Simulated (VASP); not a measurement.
# Rb2NaSbF6 (Fm-3m) in VASP: single point with PBEsol

Aim: the single point of Rb2NaSbF6 with PBEsol.

All numbers are computed with VASP 6.6.1; they aren't measurements. Logs are shortened: lines on timing, memory, paths and dates and some standing lists are left out, and cuts for length are marked.

## 1. The crystal as given

Symmetry: Fm-3m, No. 225, cubic system. Conventional cell: a = 9.064 Å, b = 9.064 Å, c = 9.064 Å, α = 90.00°, β = 90.00°, γ = 90.00°. Rb (site symmetry -43m) is surrounded by 12 F at 3.20 Å. Na (site symmetry m-3m) has 6 F at 2.32 Å as nearest neighbours. Sb (site symmetry m-3m) is surrounded by 6 F at 2.21 Å. Around F (site symmetry 4mm) lie 1 Sb at 2.21 Å and 1 Na at 2.32 Å.

The cell comes from a database or a generator and needn't be the stable form of this composition.

## 2. Single point, PBEsol

Input file INCAR:

```
PREC = Accurate
ENCUT = 520
EDIFF = 1E-7
ISMEAR = -1
SIGMA = 0.01
LREAL = False
LASPH = True
NELM = 80
ALGO = Normal
ISIF = 2
LWAVE = False
LCHARG = False
GGA = PS
NBANDS = 47
```

Input file KPOINTS:

```
regular mesh
0
Gamma
  3 3 3
```

Input file POSCAR:

```
Rb2NaSbF6
1.0
    0.0000000000      4.5318170000      4.5318170000
    4.5318170000      0.0000000000      4.5318170000
    4.5318170000      4.5318170000      0.0000000000
Rb Na Sb F
2 1 1 6
Direct
    0.7500000000      0.7500000000      0.7500000000
    0.2500000000      0.2500000000      0.2500000000
    0.5000000000      0.5000000000      0.5000000000
    0.0000000000      0.0000000000      0.0000000000
    0.7562980000      0.2437020000      0.2437020000
    0.2437020000      0.2437020000      0.7562980000
    0.2437020000      0.7562980000      0.7562980000
    0.2437020000      0.7562980000      0.2437020000
    0.7562980000      0.2437020000      0.7562980000
    0.7562980000      0.7562980000      0.2437020000
```

Potentials or basis: VASP PAW PBE potentials, release 64 (Rb_sv, Na_pv, Sb, F).

Started as:

```bash
cat potpaw_PBE.64/Rb_sv/POTCAR potpaw_PBE.64/Na_pv/POTCAR potpaw_PBE.64/Sb/POTCAR potpaw_PBE.64/F/POTCAR > POTCAR
mpirun -np 1 vasp_std > vasp.out
```

OUTCAR:

```text
PREC = Accurate
   ENCUT = 520
   EDIFF = 1E-7
   ISMEAR = -1
   LREAL = False
   LASPH = True
   NELM = 80
   ISIF = 2
   GGA = PS

 ion  position               nearest neighbor table
   1  0.750  0.750  0.750-   7 3.20   9 3.20   5 3.20   8 3.20   5 3.20   9 3.20   7 3.20   8 3.20
                            10 3.20   6 3.20  10 3.20   6 3.20   4 3.92   3 3.92   3 3.92   4 3.92
   2  0.250  0.250  0.250-   5 3.20   9 3.20   7 3.20   8 3.20   7 3.20   9 3.20   5 3.20   8 3.20
                            10 3.20   6 3.20   6 3.20  10 3.20   3 3.92   4 3.92   4 3.92   4 3.92
   3  0.500  0.500  0.500-   5 2.32   6 2.32   7 2.32   8 2.32   9 2.32  10 2.32   2 3.92   2 3.92
                             1 3.92   2 3.92   2 3.92   1 3.92   1 3.92   1 3.92
   4  0.000  0.000  0.000-   5 2.21   6 2.21   7 2.21   8 2.21   9 2.21  10 2.21   1 3.92   1 3.92
                             1 3.92   2 3.92   1 3.92   2 3.92   2 3.92   2 3.92
   5  0.756  0.244  0.244-   4 2.21   3 2.32   2 3.20   1 3.20   1 3.20   2 3.20
   6  0.244  0.244  0.756-   4 2.21   3 2.32   2 3.20   1 3.20   1 3.20   2 3.20
   7  0.244  0.756  0.756-   4 2.21   3 2.32   1 3.20   1 3.20   2 3.20   2 3.20
   8  0.244  0.756  0.244-   4 2.21   3 2.32   2 3.20   1 3.20   1 3.20   2 3.20
   9  0.756  0.244  0.756-   4 2.21   3 2.32   1 3.20   1 3.20   2 3.20   2 3.20
  10  0.756  0.756  0.244-   4 2.21   3 2.32   1 3.20   1 3.20   2 3.20   2 3.20

  LATTYP: Found a face centered cubic cell.
 ALAT       =     9.0636340000

  Lattice vectors:

 A1 = (   0.0000000000,   4.5318170000,   4.5318170000)
 A2 = (   4.5318170000,   0.0000000000,   4.5318170000)
 A3 = (   4.5318170000,   4.5318170000,   0.0000000000)

Analysis of symmetry for initial positions (statically):
=====================================================================
 Subroutine PRICEL returns:
 Original cell was already a primitive cell.

 Routine SETGRP: Setting up the symmetry group for a
 face centered cubic supercell.

 Subroutine GETGRP returns: Found 48 space group operations
 (whereof 48 operations were pure point group operations)
 out of a pool of 48 trial point group operations.

The static configuration has the point symmetry O_h .

Analysis of symmetry for dynamics (positions and initial velocities):
=====================================================================
 Subroutine PRICEL returns:
 Original cell was already a primitive cell.

 Routine SETGRP: Setting up the symmetry group for a
 face centered cubic supercell.

 Subroutine GETGRP returns: Found 48 space group operations
 (whereof 48 operations were pure point group operations)
 out of a pool of 48 trial point group operations.

The dynamic configuration has the point symmetry O_h .

 Subroutine INISYM returns: Found 48 space group operations
 (whereof 48 operations are pure point group operations),
 and found     1 'primitive' translations

----------------------------------------------------------------------------------------

                                     Primitive cell

  volume of cell :     186.1432

  direct lattice vectors                    reciprocal lattice vectors
     0.000000000  4.531817000  4.531817000    -0.110331022  0.110331022  0.110331022
     4.531817000  0.000000000  4.531817000     0.110331022 -0.110331022  0.110331022
     4.531817000  4.531817000  0.000000000     0.110331022  0.110331022 -0.110331022

  length of vectors
     6.408957064  6.408957064  6.408957064     0.191098935  0.191098935  0.191098935

  position of ions in fractional coordinates (direct lattice)
     0.750000000  0.750000000  0.750000000
     0.250000000  0.250000000  0.250000000
     0.500000000  0.500000000  0.500000000
     0.000000000  0.000000000  0.000000000
     0.756298000  0.243702000  0.243702000
     0.243702000  0.243702000  0.756298000
     0.243702000  0.756298000  0.756298000
     0.243702000  0.756298000  0.243702000
     0.756298000  0.243702000  0.756298000
     0.756298000  0.756298000  0.243702000

  ion indices of the primitive-cell ions
   primitive index   ion index
                 1           1
                 2           2
                 3           3
                 4           4
                 5           5
                 6           6
                 7           7
                 8           8
                 9           9
                10          10

----------------------------------------------------------------------------------------

 KPOINTS: regular mesh

Automatic generation of k-mesh.
 Grid dimensions read from file:
 generate k-points for:    3    3    3

 Generating k-lattice:

  Cartesian coordinates                     Fractional coordinates (reciprocal lattice)
    -0.036777007  0.036777007  0.036777007     0.333333333  0.000000000  0.000000000
     0.036777007 -0.036777007  0.036777007     0.000000000  0.333333333  0.000000000
     0.036777007  0.036777007 -0.036777007     0.000000000  0.000000000  0.333333333

  Length of vectors
     0.063699645  0.063699645  0.063699645

  Shift w.r.t. Gamma in fractional coordinates (k-lattice)
     0.000000000  0.000000000  0.000000000

 Subroutine IBZKPT returns following result:
 ===========================================

 Found      4 irreducible k-points:

 Following reciprocal coordinates:
            Coordinates               Weight
  0.000000  0.000000  0.000000      1.000000
  0.333333  0.000000  0.000000      8.000000
  0.333333  0.333333  0.000000      6.000000
 -0.333333  0.333333  0.000000     12.000000
   k-points           NKPTS =      4   k-points in BZ     NKDIM =      4   number of bands    NBANDS=     47
   number of dos      NEDOS =    301   number of ions     NIONS =     10
   total plane-waves  NPLWV = 110592
   dimension x,y,z NGX =    48 NGY =   48 NGZ =   48
   dimension x,y,z NGXF=    96 NGYF=   96 NGZF=   96
   ions per type =               2   1   1   6
   NGX,Y,Z   is equivalent  to a cutoff of  12.45, 12.45, 12.45 a.u.
   NGXF,Y,Z  is equivalent  to a cutoff of  24.90, 24.90, 24.90 a.u.
 SYSTEM =  unknown system
   PREC   = accura    normal or accurate (medium, high low for compatibility)
   ISTART =      0    job   : 0-new  1-cont  2-samecut
   ICHARG =      2    charge: 1-file 2-atom 10-const
   ISPIN  =      1    spin polarized calculation?
   LNONCOLLINEAR =      F non collinear calculations
   LSORBIT =      F    spin-orbit coupling
   LASPH  =      T    aspherical Exc in radial PAW
   ENCUT  =  520.0 eV  38.22 Ry    6.18 a.u.  11.92 11.92 11.92*2*pi/ulx,y,z
   NELM   =     80;   NELMIN=  2; NELMDL= -5     # of ELM steps
   EDIFF  = 0.1E-06   stopping-criterion for ELM
   LREAL  =      F    real-space projection
   EDIFFG = 0.1E-05   stopping-criterion for IOM
   NSW    =      0    number of steps for IOM
   IBRION =     -1    ionic relax: 0-MD 1-quasi-New 2-CG
   NFREE  =      0    steps in history (QN), initial steepest desc. (CG)
   ISIF   =      2    stress and relaxation
   ISYM   =      2    0-nonsym 1-usesym 2-fastsym
   POTIM  = 0.5000    time-step for ionic-motion
   TEBEG  =    0.0;   TEEND  =   0.0 temperature during run
   PSTRESS=    0.0 pullay stress
   NELECT =      72.0000    total number of electrons
   NUPDOWN=      -1.0000    fix difference up-down
   EMIN   =  10.00;   EMAX   =-10.00  energy-range for DOS
   EFERMI =   0.00;   METHOD = LEGACY
   ISMEAR =    -1;   SIGMA  =   0.01  broadening in eV -4-tet -1-fermi 0-gaus
   EFERMI_NEDOS =   21; number of points for ismear=-14 and -15
   IALGO  =     38    algorithm
   IMIX   =      4    mixing-type and parameters
     AMIX     =   0.40;   BMIX     =  1.00
     AMIX_MAG =   1.60;   BMIX_MAG =  1.00
  volume/ion in A,a.u.               =      18.61       125.62
  Fermi-wavevector in a.u.,A,eV,Ry     =   1.192806  2.254077 19.358194  1.422787
  Thomas-Fermi vector in A             =   2.328836
   LORBIT       =      0    0 simple, 1 ext, 2 COOP (PROOUT), +10 PAW based schemes
   GGA     = PS    functional components
   LHFCALC =     F    Hartree Fock is set to
   AEXX    =    0.0000 exact exchange contribution
   IVDW    =     0    specifies the selected vdW correction
   LEPSILON=     F    determine dielectric tensor
   LRPA    =     F    only Hartree local field effects (RPA)
 non-spin polarized calculation
  energy-cutoff  :      520.00
  volume of cell :      186.14
 maximum number of plane-waves:      5032
   NGX = 23   NGY = 23   NGZ = 23

 number of electron      71.9999970 magnetization

 Free energy of the ion-electron system (eV)
  ---------------------------------------------------
  ext. energy  EPLUGINS =         0.00000000
  ---------------------------------------------------
  free energy    TOTEN  =       -45.83740908 eV

  energy without entropy =      -45.83740908  energy(sigma->0) =      -45.83740908

 E-fermi :   0.5469     XC(G=0):  -8.6719

 val. band max:        0.2501301253   @ k =  -0.3333   0.3333   0.0000
 cond. band min:       4.3542745836   @ k =   0.3333   0.0000   0.0000
 fundamental gap:      4.1041444582
 Fermi energy:         0.5468755740

 k-point     1 :       0.0000    0.0000    0.0000
  band No.  band energies     occupation
      1     -24.9842      2.00000
      2     -24.9548      2.00000
      3     -21.6594      2.00000
      4     -21.4967      2.00000
      5     -21.4967      2.00000
      6     -21.4967      2.00000
[... 39 lines left out ...]
     46       9.1305      0.00000
     47       9.1306      0.00000

 k-point     2 :       0.3333    0.0000    0.0000
  band No.  band energies     occupation
      1     -24.9748      2.00000
      2     -24.9601      2.00000
      3     -21.7008      2.00000
      4     -21.4437      2.00000
      5     -21.4384      2.00000
      6     -21.4384      2.00000
[... 39 lines left out ...]
     46       8.7222      0.00000
     47       9.1254      0.00000

 k-point     3 :       0.3333    0.3333    0.0000
  band No.  band energies     occupation
      1     -24.9741      2.00000
      2     -24.9595      2.00000
      3     -21.6568      2.00000
      4     -21.4997      2.00000
      5     -21.4997      2.00000
      6     -21.4061      2.00000
[... 39 lines left out ...]
     46       8.7959      0.00000
     47       9.5737      0.00000

 k-point     4 :      -0.3333    0.3333    0.0000
  band No.  band energies     occupation
      1     -24.9661      2.00000
      2     -24.9661      2.00000
      3     -21.6731      2.00000
      4     -21.4971      2.00000
      5     -21.4413      2.00000
      6     -21.4214      2.00000
[... 39 lines left out ...]
     46       9.0867      0.00000
     47       9.1258      0.00000

------------------------ aborting loop because EDIFF is reached ----------------------------------------

  FORCE on cell =-STRESS in cart. coord.  units (eV):
  Direction    XX          YY          ZZ          XY          YZ          ZX
  --------------------------------------------------------------------------------------
  -------------------------------------------------------------------------------------
  Total       -2.6778918     -2.6778918     -2.6778918     -0.0000000     -0.0000000      0.0000000
  in kB      -23.0492355    -23.0492355    -23.0492355     -0.0000000     -0.0000000      0.0000000
  external PRESSURE =     -23.0492355 kB  Pullay stress =       0.0000000 kB

 VOLUME and BASIS-vectors are now :
 -----------------------------------------------------------------------------
  energy-cutoff  :      520.00
  volume of cell :      186.14
      direct lattice vectors                 reciprocal lattice vectors
     0.000000000  4.531817000  4.531817000    -0.110331022  0.110331022  0.110331022
     4.531817000  0.000000000  4.531817000     0.110331022 -0.110331022  0.110331022
     4.531817000  4.531817000  0.000000000     0.110331022  0.110331022 -0.110331022

 POSITION                                       TOTAL-FORCE (eV/Angst)
 -----------------------------------------------------------------------------------
      6.79773      6.79773      6.79773        -0.000000      0.000000     -0.000000
      2.26591      2.26591      2.26591        -0.000000      0.000000     -0.000000
      4.53182      4.53182      4.53182        -0.000000      0.000000     -0.000000
      0.00000      0.00000      0.00000        -0.000000      0.000000     -0.000000
      2.20883      4.53182      4.53182        -0.170231      0.000000     -0.000000
      4.53182      4.53182      2.20883        -0.000000      0.000000     -0.170231
      6.85481      4.53182      4.53182         0.170231      0.000000     -0.000000
      4.53182      2.20883      4.53182        -0.000000     -0.170231     -0.000000
      4.53182      6.85481      4.53182        -0.000000      0.170231     -0.000000
      4.53182      4.53182      6.85481        -0.000000      0.000000      0.170231
 -----------------------------------------------------------------------------------
    total drift:                                0.000000      0.000000      0.000000

  FREE ENERGIE OF THE ION-ELECTRON SYSTEM (eV)
  ---------------------------------------------------
  free  energy   TOTEN  =       -45.8374090831 eV

  energy  without entropy=      -45.8374090831  energy(sigma->0) =      -45.83740908
```

Wall time 43 s (1 thread of Intel Xeon Platinum 8375C at 2.90GHz (Ice Lake), shared host); peak memory 0.33 GiB.

What came out:

```
Free energy            : -45.8374 eV
Pressure               : -2.3 GPa
Largest force          : 0.170 eV/Å
Band gap on the k mesh : 4.10 eV, indirect (least direct gap 4.32 eV)
```

Forces in eV/Å, atoms in the order of the input:
```
Rb   0.000  0.000  0.000
Rb   0.000  0.000  0.000
Na   0.000  0.000  0.000
Sb   0.000  0.000  0.000
F   -0.170  0.000  0.000
F    0.000  0.000 -0.170
F    0.170  0.000  0.000
F    0.000 -0.170  0.000
F    0.000  0.170  0.000
F    0.000  0.000  0.170
```

Caveat: the PAW data sets were made with another functional, which shifts forces and pressure a little; spin-orbit coupling is left out, which moves the levels of the heavy elements; an odd mesh through Γ misses points on the zone boundary, where band edges often lie. PBEsol gaps usually lie below the measured ones, often by a third to a half.
